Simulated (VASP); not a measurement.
# Ta4O in VASP: relaxation of the atoms with PBEsol

Aim: the relaxation of the atoms of Ta4O with PBEsol.

Program: VASP 6.6.1. These are calculated values, not measurements. Logs are shortened: lines on timing, memory, paths and dates and some standing lists are left out, and cuts for length are marked.

### Step 1. The cell of the first run

The cell holds a slab with vacuum, 5 atoms: a = 2.841 Å, b = 2.841 Å, c = 25.959 Å, α = 90.00°, β = 90.00°, γ = 109.47°.

### Step 2. Relaxation of the atoms, PBEsol

INCAR

```
PREC = Accurate
ENCUT = 520
EDIFF = 1E-7
ISMEAR = 0
SIGMA = 0.1
LREAL = F
LASPH = T
NELM = 60
ALGO = Normal
ISIF = 2
LWAVE = F
LCHARG = F
LDIPOL = T
IDIPOL = 3
DIPOL = 0.5 0.5 0.500
GGA = PS
IBRION = 2
NSW = 90
EDIFFG = -0.03
KPAR = 4
```

KPOINTS

```
regular mesh
0
Gamma
  11 11 1
```

POSCAR

```
Ta4O
1.0
    2.8410132458      0.0000000000      0.0000000000
   -0.9470044153      2.6785329754      0.0000000000
    0.0000000000      0.0000000000     25.9590328047
Ta O
4 1
Selective dynamics
Direct
    0.5000000000      0.5000000000      0.3274390099  F F F
    0.0000000000      0.0000000000      0.4167981790  F F F
    0.5000000000      0.5000000000      0.5058470221  T T T
    0.0000000000      0.0000000000      0.5912936084  T T T
    0.3333333333      0.6666666667      0.6606336341  T T T
```

Potentials or basis: VASP PAW PBE potentials, release 64 (Ta_pv, O).

Command:

```console
cat potpaw_PBE.64/Ta_pv/POTCAR potpaw_PBE.64/O/POTCAR > POTCAR
mpirun -np 4 vasp_std > vasp.out
```

OUTCAR:

```text
PREC = Accurate
   ENCUT = 520
   EDIFF = 1E-7
   ISMEAR = 0
   LREAL = F
   LASPH = T
   NELM = 60
   ISIF = 2
   GGA = PS
   IBRION = 2
   NSW = 90
   EDIFFG = -0.03

 ion  position               nearest neighbor table
   1  0.500  0.500  0.327-   2 2.84   2 2.84   2 3.28   2 3.28
   2  0.000  0.000  0.417-   3 2.83   3 2.83   1 2.84   1 2.84   3 3.27   3 3.27   1 3.28   1 3.28

   3  0.500  0.500  0.506-   4 2.76   4 2.76   2 2.83   2 2.83   4 3.21   4 3.21   2 3.27   2 3.27

   4  0.000  0.000  0.591-   5 2.37   5 2.56   5 2.56   3 2.76   3 2.76   3 3.21   3 3.21
   5  0.333  0.667  0.661-   4 2.37   4 2.56   4 2.56

  LATTYP: Found a base centered orthorhombic cell.
 ALAT       =     3.2805195245
 B/A-ratio  =     1.4142135624
 C/A-ratio  =     7.9130859034

  Lattice vectors:

 A1 = (   2.8410132458,   0.0000000000,   0.0000000000)
 A2 = (  -0.9470044153,   2.6785329754,   0.0000000000)
 A3 = (   0.0000000000,   0.0000000000,  25.9590328047)

Analysis of symmetry for initial positions (statically):
=====================================================================
 Subroutine PRICEL returns:
 Original cell was already a primitive cell.

 Routine SETGRP: Setting up the symmetry group for a
 base centered orthorhombic supercell.

 Subroutine GETGRP returns: Found  2 space group operations
 (whereof  2 operations were pure point group operations)
 out of a pool of  8 trial point group operations.

The static configuration has the point symmetry C_1h.

Analysis of symmetry for dynamics (positions and initial velocities):
=====================================================================
 Subroutine PRICEL returns:
 Original cell was already a primitive cell.

 Routine SETGRP: Setting up the symmetry group for a
 base centered orthorhombic supercell.

 Subroutine GETGRP returns: Found  2 space group operations
 (whereof  2 operations were pure point group operations)
 out of a pool of  8 trial point group operations.

The dynamic configuration has the point symmetry C_1h.

Analysis of constrained symmetry for selective dynamics:
=====================================================================
 Subroutine PRICEL returns:
 Original cell was already a primitive cell.

 Routine SETGRP: Setting up the symmetry group for a
[... 153 lines left out ...]

 number of electron      50.0000003 magnetization

 Free energy of the ion-electron system (eV)
  ---------------------------------------------------
  ext. energy  EPLUGINS =         0.00000000
  ---------------------------------------------------
  free energy    TOTEN  =       -54.62179798 eV

  energy without entropy =      -54.59128033  energy(sigma->0) =      -54.60653916

------------------------ aborting loop because EDIFF is reached ----------------------------------------

  FORCE on cell =-STRESS in cart. coord.  units (eV):
  Direction    XX          YY          ZZ          XY          YZ          ZX
  --------------------------------------------------------------------------------------
  -------------------------------------------------------------------------------------
  Total       -2.7270095     -3.3996917     -9.6263096     -0.9513163      0.9423021     -1.3326167
  in kB      -22.1176238    -27.5734654    -78.0749377     -7.7157251      7.6426147    -10.8082917
  external PRESSURE =     -42.5886756 kB  Pullay stress =       0.0000000 kB
[... 20 lines left out ...]
  FREE ENERGIE OF THE ION-ELECTRON SYSTEM (eV)
  ---------------------------------------------------
  free  energy   TOTEN  =       -54.6217979804 eV

  energy  without entropy=      -54.5912803345  energy(sigma->0) =      -54.60653916

 dipolmoment           0.000000      0.000000     -0.292824 electrons x Angstroem

--------------------------------------- Ionic step        2  -------------------------------------------

 number of electron      50.0000005 magnetization

------------------------ aborting loop because EDIFF is reached ----------------------------------------
[... 67 lines left out ...]
  FREE ENERGIE OF THE ION-ELECTRON SYSTEM (eV)
  ---------------------------------------------------
  free  energy   TOTEN  =       -57.0950950567 eV

  energy  without entropy=      -57.0706482048  energy(sigma->0) =      -57.08287163

[... ionic steps 4 to 31 ...]

--------------------------------------- Ionic step       32  -------------------------------------------

 number of electron      50.0000005 magnetization

------------------------ aborting loop because EDIFF is reached ----------------------------------------
[... 73 lines left out ...]
--------------------------------------- Ionic step       34  -------------------------------------------

 number of electron      50.0000005 magnetization

 dipolmoment           0.000000      0.000000      0.034470 electrons x Angstroem

 Free energy of the ion-electron system (eV)
  ---------------------------------------------------
  ext. energy  EPLUGINS =         0.00000000
  ---------------------------------------------------
  free energy    TOTEN  =       -57.49892494 eV

  energy without entropy =      -57.47896491  energy(sigma->0) =      -57.48894492

 E-fermi :  -0.9815     XC(G=0):  -5.6291

 val. band max:       -0.9899432760   @ k =  -0.0909   0.0909   0.0000
 cond. band min:      -0.9809847085   @ k =  -0.1818   0.0909   0.0000
 fundamental gap:      0.0089585675
 Fermi energy:        -0.9814531681

 k-point     1 :       0.0000    0.0000    0.0000
  band No.  band energies     occupation
      1     -35.6995      2.00000
      2     -35.2950      2.00000
      3     -35.2094      2.00000
      4     -34.9634      2.00000
      5     -34.8001      2.00000
      6     -34.6119      2.00000
[... 781 lines left out ...]
     29       0.3198      0.00000
     30       0.7662      0.00000

 [... further k-points ...]

------------------------ aborting loop because EDIFF is reached ----------------------------------------

 vacuum level on the upper side and lower side of the slab       (xc-potential included)         0.395        -0.408

  FORCE on cell =-STRESS in cart. coord.  units (eV):
  Direction    XX          YY          ZZ          XY          YZ          ZX
  --------------------------------------------------------------------------------------
  -------------------------------------------------------------------------------------
  Total        0.4482209     -0.5201128     -1.2518600     -1.3694306      0.0592997     -0.0838623
  in kB        3.6353306     -4.2184155    -10.1533085    -11.1068743      0.4809547     -0.6801716
  external PRESSURE =      -3.5787978 kB  Pullay stress =       0.0000000 kB
[... 20 lines left out ...]
  FREE ENERGIE OF THE ION-ELECTRON SYSTEM (eV)
  ---------------------------------------------------
  free  energy   TOTEN  =       -57.4989249386 eV

  energy  without entropy=      -57.4789649114  energy(sigma->0) =      -57.48894492

 reached required accuracy - stopping structural energy minimisation

 vacuum level on the upper side and lower side of the slab         4.758         3.938
```

Wall time 51 min (4 MPI ranks of AMD EPYC 7R43 (Zen 3), shared host); peak memory 0.44 GiB.

What came out:

```yaml
Free_energy: -57.4989 eV
Energy_gained_by_relaxing: 575.4 meV/atom
Ionic_steps: 34
Band_gap_on_the_k_mesh: zero (bands 25 and 26 overlap by 1.25 eV)
```

Step by step:
```tsv
step	energy change (eV)	largest force on free atoms (eV/Å)	pressure (GPa)
1	0.0000	6.2943	-4.26
2	-2.4707	1.5166	-2.32
3	-2.4733	1.4209	-2.13
4	-2.6867	0.9867	-2.04
5	-2.8022	0.9440	-1.30
6	-2.8041	0.9381	-1.47
7	-2.8083	0.8867	-2.12
8	-2.8222	0.3143	-1.84
9	-2.8311	0.2579	-1.74
10	-2.8395	0.3648	-1.47
11	-2.8466	0.2969	-1.37
12	-2.8615	0.2739	-1.04
13	-2.8606	0.4032	-0.33
14	-2.8663	0.3264	-0.71
15	-2.8681	0.3777	-0.06
16	-2.8705	0.1585	-0.34
17	-2.8713	0.0974	-0.28
18	-2.8716	0.0426	-0.30
19	-2.8718	0.0349	-0.29
20	-2.8722	0.0697	-0.28
21	-2.8724	0.1482	-0.24
22	-2.8725	0.1476	-0.24
23	-2.8726	0.1452	-0.24
24	-2.8727	0.1415	-0.25
25	-2.8731	0.1357	-0.26
26	-2.8736	0.1294	-0.29
27	-2.8740	0.1432	-0.34
28	-2.8749	0.1180	-0.34
29	-2.8765	0.0451	-0.37
30	-2.8754	0.1586	-0.42
31	-2.8768	0.0520	-0.39
32	-2.8769	0.0355	-0.39
33	-2.8770	0.0540	-0.40
34	-2.8771	0.0236	-0.36
```

Final structure:
```cif
data_structure
_symmetry_space_group_name_H-M 'P 1'
_symmetry_Int_Tables_number 1
_cell_length_a 2.8410
_cell_length_b 2.8410
_cell_length_c 25.9590
_cell_angle_alpha 90.000
_cell_angle_beta 90.000
_cell_angle_gamma 109.471
_cell_volume 197.54
loop_
_atom_site_label
_atom_site_type_symbol
_atom_site_fract_x
_atom_site_fract_y
_atom_site_fract_z
_atom_site_occupancy
Ta1 Ta 0.50000 0.50000 0.32744 1
Ta2 Ta 0.00000 0.00000 0.41680 1
Ta3 Ta 0.48517 0.51483 0.50586 1
Ta4 Ta 0.93669 0.06331 0.59689 1
O1 O 0.31762 0.68238 0.63835 1
```

Levels at points of the mesh, in eV from the Fermi level:
```
           k point  band 22  band 23  band 24  band 25  band 26  band 27  band 28  band 29
(0.00, 0.00, 0.00)    -0.94    -0.39    -0.22     0.39     0.42     0.82     1.18     1.27
```

Caveat: the PAW data sets were made with another functional, which shifts forces and pressure a little; spin-orbit coupling is left out, which moves the levels of the heavy elements.
